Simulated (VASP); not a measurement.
# SiGe (P6_3mc) in VASP: a series of runs

Runs on SiGe. Level: PBE. Tasks: single point.

Everything below comes from runs of VASP 6.6.1. Logs are shortened: lines on timing, memory, paths and dates and some standing lists are left out, and cuts for length are marked.

## Step 1: The structure

Symmetry: P6_3mc, No. 186, hexagonal system. The conventional cell has a = 3.904 Å, b = 3.904 Å, c = 6.451 Å, α = 90.00°, β = 90.00°, γ = 120.00°. Ge (site symmetry 3m) is surrounded by 4 Si at 2.40 to 2.41 Å. Si (site symmetry 3m) has 4 Ge at 2.40 to 2.41 Å as nearest neighbours.

The cell comes from a database or a generator and needn't be the stable form of this composition.

## Step 2: Single point, PBE

File INCAR:

```
  PREC = Accurate
  ENCUT = 460
  EDIFF = 1E-6
  ISMEAR = -1
  SIGMA = 0.15
  LREAL = False
  LASPH = True
  NELM = 100
  ALGO = Normal
  ISIF = 2
  LWAVE = False
  LCHARG = False
  GGA = PE
  NBANDS = 26
  ADDGRID = False
```

File KPOINTS:

```
Automatic mesh
0
Gamma
  14 14 8
```

File POSCAR:

```
SiGe
1.0
    3.9044512986      0.0000000000      0.0000000000
   -1.9522256493      3.3813540124      0.0000000000
    0.0000000000      0.0000000000      6.4507830000
Ge Si
2 2
Direct
    0.3333333333      0.6666666667      0.0003920000
    0.6666666667      0.3333333333      0.5003920000
    0.3333333333      0.6666666667      0.3746070000
    0.6666666667      0.3333333333      0.8746070000
```

Potentials or basis: VASP PAW PBE potentials, release 64 (Ge_d, Si).

Launch:

```
$ cat potpaw_PBE.64/Ge_d/POTCAR potpaw_PBE.64/Si/POTCAR > POTCAR
$ mpirun -np 1 vasp_std > vasp.out
```

OUTCAR:

```text
PREC = Accurate
   ENCUT = 460
   EDIFF = 1E-6
   ISMEAR = -1
   LREAL = False
   LASPH = True
   NELM = 100
   ISIF = 2
   GGA = PE

 Found    120 irreducible k-points:

 Following reciprocal coordinates:
            Coordinates               Weight
  0.000000  0.000000  0.000000      1.000000
  0.071429 -0.000000  0.000000      6.000000
  0.142857  0.000000  0.000000      6.000000
  0.214286 -0.000000  0.000000      6.000000
  0.285714  0.000000  0.000000      6.000000
  0.357143 -0.000000  0.000000      6.000000
   k-points           NKPTS =    120   k-points in BZ     NKDIM =    120   number of bands    NBANDS=     26
   number of dos      NEDOS =    301   number of ions     NIONS =      4
   total plane-waves  NPLWV =  37632
   dimension x,y,z NGX =    28 NGY =   28 NGZ =   48
   dimension x,y,z NGXF=    56 NGYF=   56 NGZF=   96
   ions per type =               2   2
   NGX,Y,Z   is equivalent  to a cutoff of  11.92, 11.92, 12.37 a.u.
   NGXF,Y,Z  is equivalent  to a cutoff of  23.84, 23.84, 24.74 a.u.
 SYSTEM =  unknown system
   PREC   = accura    normal or accurate (medium, high low for compatibility)
   ISTART =      0    job   : 0-new  1-cont  2-samecut
   ICHARG =      2    charge: 1-file 2-atom 10-const
   ISPIN  =      1    spin polarized calculation?
   LNONCOLLINEAR =      F non collinear calculations
   LSORBIT =      F    spin-orbit coupling
   LASPH  =      T    aspherical Exc in radial PAW
   ENCUT  =  460.0 eV  33.81 Ry    5.81 a.u.   6.83  6.83 11.28*2*pi/ulx,y,z
   NELM   =    100;   NELMIN=  2; NELMDL= -5     # of ELM steps
   EDIFF  = 0.1E-05   stopping-criterion for ELM
   LREAL  =      F    real-space projection
   EDIFFG = 0.1E-04   stopping-criterion for IOM
   NSW    =      0    number of steps for IOM
   IBRION =     -1    ionic relax: 0-MD 1-quasi-New 2-CG
   NFREE  =      0    steps in history (QN), initial steepest desc. (CG)
   ISIF   =      2    stress and relaxation
   ISYM   =      2    0-nonsym 1-usesym 2-fastsym
   POTIM  = 0.5000    time-step for ionic-motion
   TEBEG  =    0.0;   TEEND  =   0.0 temperature during run
   PSTRESS=    0.0 pullay stress
   NELECT =      36.0000    total number of electrons
   NUPDOWN=      -1.0000    fix difference up-down
   EMIN   =  10.00;   EMAX   =-10.00  energy-range for DOS
   EFERMI =   0.00;   METHOD = LEGACY
   ISMEAR =    -1;   SIGMA  =   0.15  broadening in eV -4-tet -1-fermi 0-gaus
   EFERMI_NEDOS =   21; number of points for ismear=-14 and -15
   IALGO  =     38    algorithm
   IMIX   =      4    mixing-type and parameters
     AMIX     =   0.40;   BMIX     =  1.00
     AMIX_MAG =   1.60;   BMIX_MAG =  1.00
  volume/ion in A,a.u.               =      21.29       143.68
  Fermi-wavevector in a.u.,A,eV,Ry     =   1.228631  2.321775 20.538443  1.509533
  Thomas-Fermi vector in A             =   2.363549
   LORBIT       =      0    0 simple, 1 ext, 2 COOP (PROOUT), +10 PAW based schemes
   GGA     = PE    functional components
   LHFCALC =     F    Hartree Fock is set to
   AEXX    =    0.0000 exact exchange contribution
   IVDW    =     0    specifies the selected vdW correction
   LEPSILON=     F    determine dielectric tensor
   LRPA    =     F    only Hartree local field effects (RPA)
 non-spin polarized calculation
  energy-cutoff  :      460.00
  volume of cell :       85.17
 maximum number of plane-waves:      1922
 NGX is ok and might be reduce to    28
   NGX = 13   NGY = 13   NGZ = 23

 number of electron      35.9999974 magnetization

 Free energy of the ion-electron system (eV)
  ---------------------------------------------------
  ext. energy  EPLUGINS =         0.00000000
  ---------------------------------------------------
  free energy    TOTEN  =       -19.71935982 eV

  energy without entropy =      -19.70788305  energy(sigma->0) =      -19.71362144

 E-fermi :   5.6839     XC(G=0):  -9.6929

 val. band max:        5.6030479849   @ k =   0.0000   0.0000   0.0000
 cond. band min:       6.0596333937   @ k =   0.5000  -0.0000   0.0000
 fundamental gap:      0.4565854087
 Fermi energy:         5.6838612073

 k-point     1 :       0.0000    0.0000    0.0000
  band No.  band energies     occupation
      1     -18.9573      2.00000
      2     -18.9572      2.00000
      3     -18.9545      2.00000
      4     -18.9545      2.00000
      5     -18.9518      2.00000
      6     -18.9518      2.00000
[... 18 lines left out ...]
     25       9.9076      0.00000
     26      12.1859      0.00000

 k-point     2 :       0.0714   -0.0000    0.0000
  band No.  band energies     occupation
      1     -18.9574      2.00000
      2     -18.9570      2.00000
      3     -18.9546      2.00000
      4     -18.9542      2.00000
      5     -18.9515      2.00000
      6     -18.9514      2.00000
[... 18 lines left out ...]
     25      10.1391      0.00000
     26      11.7161      0.00000

 k-point     3 :       0.1429    0.0000    0.0000
  band No.  band energies     occupation
      1     -18.9577      2.00000
      2     -18.9563      2.00000
      3     -18.9548      2.00000
      4     -18.9534      2.00000
      5     -18.9509      2.00000
      6     -18.9504      2.00000
[... 18 lines left out ...]
     25      10.7618      0.00000
     26      11.0008      0.00000

 k-point     4 :       0.2143   -0.0000    0.0000
  band No.  band energies     occupation
      1     -18.9585      2.00000
      2     -18.9556      2.00000
      3     -18.9547      2.00000
      4     -18.9524      2.00000
      5     -18.9499      2.00000
      6     -18.9491      2.00000
[... 18 lines left out ...]
     25      11.6039      0.00000
     26      11.6443      0.00000

 k-point     5 :       0.2857    0.0000    0.0000
  band No.  band energies     occupation
      1     -18.9596      2.00000
      2     -18.9559      2.00000
      3     -18.9538      2.00000
      4     -18.9514      2.00000
      5     -18.9485      2.00000
      6     -18.9478      2.00000
[... 18 lines left out ...]
     25      12.2906      0.00000
     26      12.5817      0.00000

 k-point     6 :       0.3571   -0.0000    0.0000
  band No.  band energies     occupation
      1     -18.9604      2.00000
      2     -18.9563      2.00000
      3     -18.9527      2.00000
      4     -18.9506      2.00000
      5     -18.9473      2.00000
      6     -18.9465      2.00000
[... 18 lines left out ...]
     25      12.3736      0.00000
     26      13.0672      0.00000

 [... further k-points ...]

------------------------ aborting loop because EDIFF is reached ----------------------------------------

  FORCE on cell =-STRESS in cart. coord.  units (eV):
  Direction    XX          YY          ZZ          XY          YZ          ZX
  --------------------------------------------------------------------------------------
  -------------------------------------------------------------------------------------
  Total        1.1290317      1.1290317      1.0739147      0.0000000      0.0000000     -0.0000000
  in kB       21.2399563     21.2399563     20.2030664      0.0000000      0.0000000     -0.0000000
  external PRESSURE =      20.8943263 kB  Pullay stress =       0.0000000 kB

 VOLUME and BASIS-vectors are now :
 -----------------------------------------------------------------------------
  energy-cutoff  :      460.00
  volume of cell :       85.17
      direct lattice vectors                 reciprocal lattice vectors
     3.904451299  0.000000000  0.000000000     0.256117934  0.147869758  0.000000000
    -1.952225649  3.381354012  0.000000000     0.000000000  0.295739516  0.000000000
     0.000000000  0.000000000  6.450783000     0.000000000  0.000000000  0.155019941

 POSITION                                       TOTAL-FORCE (eV/Angst)
 -----------------------------------------------------------------------------------
     -0.00000      2.25424      0.00253         0.000000     -0.000000      0.023849
      1.95223      1.12712      3.22792        -0.000000     -0.000000      0.023849
     -0.00000      2.25424      2.41651        -0.000000      0.000000     -0.023849
      1.95223      1.12712      5.64190         0.000000     -0.000000     -0.023849
 -----------------------------------------------------------------------------------
    total drift:                               -0.000000     -0.000000      0.000983

  FREE ENERGIE OF THE ION-ELECTRON SYSTEM (eV)
  ---------------------------------------------------
  free  energy   TOTEN  =       -19.7193598192 eV

  energy  without entropy=      -19.7078830510  energy(sigma->0) =      -19.71362144
```

stdout:

```text
POSCAR found type information on POSCAR GeSi
 POSCAR found :  2 types and       4 ions
 scaLAPACK will be used
 LDA part: xc-table for (Slater+PW92), standard interpolation
 POSCAR, INCAR and KPOINTS ok, starting setup
 FFT: planning ... GRIDC
 FFT: planning ... GRID_SOFT
 FFT: planning ... GRID
 WAVECAR not read
 entering main loop
```

Wall time 92 s (1 thread of AMD EPYC 9R45 (Zen 5), shared host); peak memory 0.28 GiB.

These settings aren't checked as converged: the numbers below hold their error.

Results:

* Free energy: -19.7194 eV
* Pressure: 2.1 GPa
* Largest force: 0.024 eV/Å
* Band gap on the k mesh: 0.46 eV, indirect (least direct gap 0.47 eV)

## Step 3: Single point, PBE

INCAR, as its differences from that of step 2:

```diff
@@ -1,5 +1,5 @@
   PREC = Accurate
-  ENCUT = 460
+  ENCUT = 900
   EDIFF = 1E-6
-  ISMEAR = -1
+  ISMEAR = 1
   SIGMA = 0.15
```

File KPOINTS:

```
Automatic mesh
0
Gamma
  10 10 6
```

POSCAR is that of step 2.

Potentials or basis: VASP PAW PBE potentials, release 64 (Ge_d, Si).

Launch:

```
$ cat potpaw_PBE.64/Ge_d/POTCAR potpaw_PBE.64/Si/POTCAR > POTCAR
$ mpirun -np 1 vasp_std > vasp.out
```

Wall time 2.1 min (1 thread of AMD EPYC 9R45 (Zen 5), shared host); peak memory 0.42 GiB.

The run converged, but some of its settings lie outside the range that counts as converged, so its numbers aren't taken as properties of the crystal.

Results:

```yaml
Free_energy: -19.7153 eV
Pressure: 2.2 GPa
Largest_force: 0.016 eV/Å
Band_gap_on_the_k_mesh: 0.46 eV, indirect (least direct gap 0.47 eV)
```

## Step 4: Single point, PBE

INCAR, as its differences from that of step 3:

```diff
@@ -1,3 +1,3 @@
   PREC = Accurate
-  ENCUT = 900
+  ENCUT = 520
   EDIFF = 1E-6
```

File KPOINTS:

```
Automatic mesh
0
Gamma
  14 14 8
```

POSCAR is that of step 3.

Launch:

```
$ cat potpaw_PBE.64/Ge_d/POTCAR potpaw_PBE.64/Si/POTCAR > POTCAR
$ mpirun -np 1 vasp_std > vasp.out
```

It took 1.9 min on 1 thread of AMD EPYC 9R45 (Zen 5), shared host; peak memory 0.31 GiB.

The run converged, but some of its settings lie outside the range that counts as converged, so its numbers aren't taken as properties of the crystal.

Results:

```
Free energy            : -19.7168 eV
Pressure               : 2.2 GPa
Largest force          : 0.015 eV/Å
Band gap on the k mesh : 0.46 eV, indirect (least direct gap 0.47 eV)
```

## Step 5: For comparison

An earlier run on the cell as given: functional PBEsol; potentials or basis VASP PAW PBE potentials, release 64 (Ge_d, Si); cutoff 520 eV; k mesh 8 × 8 × 4; occupations fermi-dirac, width 0.05 eV; no spin polarisation.

* Pressure: -0.3 GPa
* Largest force: 0.010 eV/Å
* Band gap on the k mesh: 0.35 eV, indirect (least direct gap 0.40 eV)
